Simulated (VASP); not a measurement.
# Co₃Ir: relaxation of the cell

Co₃Ir, P-6m2 (no. 187), 4 atoms in the cell. LDA; PAW potentials Ir, Co (LDA set).

## Input

INCAR.step1:
```
PREC     = Accurate       # precision mode
ENCUT    = 490            # plane-wave cutoff, eV
EDIFF    = 1E-8           # SCF threshold, eV
ISMEAR   = 1              # smearing method
SIGMA    = 0.2            # smearing width, eV
LREAL    = F              # projectors in reciprocal space
LASPH    = T              # aspherical terms in the spheres
ALGO     = Normal         # electronic algorithm
NELM     = 120            # most SCF steps
LWAVE    = F              # write WAVECAR
LCHARG   = F              # write CHGCAR
GGA      = CA             # functional
ISPIN    = 2              # spin polarisation
MAGMOM   = 0.6 2 2 2      # initial moments
LORBIT   = 11             # projections on sites
LMAXMIX  = 4              # l up to which the mixer works
IBRION   = 2              # ionic algorithm
ISIF     = 3              # what is computed and relaxed
NSW      = 60             # ionic steps
EDIFFG   = -0.005         # ionic threshold
KPAR     = 4             
```

INCAR.step2, as INCAR.step1 but for:
```
- IBRION = 2
- EDIFFG = -0.005
+ IBRION = 1
+ EDIFFG = -0.001
```

KPOINTS:
```
k-points
0
Gamma
  18 18 6
```

POSCAR.step1:
```
Co3Ir
1.0
    2.6087876120      0.0000000000      0.0000000000
   -1.3043938060      2.2592763451      0.0000000000
    0.0000000000      0.0000000000      8.1268134500
Ir Co
1 3
Direct
    0.0000000000      0.0000000000      0.5000000000
    0.6666666667      0.3333333333      0.2383784900
    0.6666666667      0.3333333333      0.7616215100
    0.0000000000      0.0000000000      0.0000000000
```

Commands (each step's output is kept before the next begins):
```
cat potpaw_LDA.64/Ir/POTCAR potpaw_LDA.64/Co/POTCAR > POTCAR
cp INCAR.step1 INCAR
cp POSCAR.step1 POSCAR
mpirun -np 4 vasp_std > vasp.out
cp CONTCAR POSCAR
cp INCAR.step2 INCAR
mpirun -np 4 vasp_std > vasp.out
```

## Result

- Volume (A^3): 44.722
- Pressure left (GPa): 0.00
- Ionic steps: 15
- SCF steps in all: 188

Ionic steps (each pass sets up its plane waves anew for its first cell):

| Pass | Step | Energy (eV) | Largest force (eV/A) | Volume (A^3/atom) | Pressure (GPa) | SCF steps |
|---|---|---|---|---|---|---|
| 1 | 1 | -34.19676 | 0.0208 | 11.9748 | -15.52 | 21 |
| 1 | 2 | -33.86222 | 0.3729 | 10.0746 | 39.87 | 22 |
| 1 | 3 | -34.35796 | 0.0617 | 11.2203 | -0.52 | 19 |
| 1 | 4 | -34.35812 | 0.0646 | 11.2012 | -0.06 | 10 |
| 1 | 5 | -34.35810 | 0.0669 | 11.1861 | 0.32 | 10 |
| 1 | 6 | -34.36314 | 0.0344 | 11.1689 | 0.36 | 13 |
| 1 | 7 | -34.36316 | 0.0321 | 11.1675 | 0.37 | 9 |
| 1 | 8 | -34.36312 | 0.0058 | 11.2044 | -0.57 | 11 |
| 1 | 9 | -34.36326 | 0.0201 | 11.1842 | -0.07 | 10 |
| 1 | 10 | -34.36329 | 0.0067 | 11.1824 | -0.02 | 8 |
| 1 | 11 | -34.36329 | 0.0005 | 11.1814 | -0.00 | 8 |
| 2 | 12 | -34.36250 | 0.0006 | 11.1814 | -0.02 | 22 |
| 2 | 13 | -34.36250 | 0.0004 | 11.1790 | 0.04 | 8 |
| 2 | 14 | -34.36250 | 0.0001 | 11.1814 | -0.02 | 9 |
| 2 | 15 | -34.36250 | 0.0000 | 11.1805 | -0.00 | 8 |

The volume after each pass is 11.1814, 11.1805 A^3/atom.

Limits: The moments start parallel; another order may lie lower.

VASP 6.6.1 took 553 s on 4 cores (Intel Xeon 6975P-C (Granite Rapids)), a shared host.
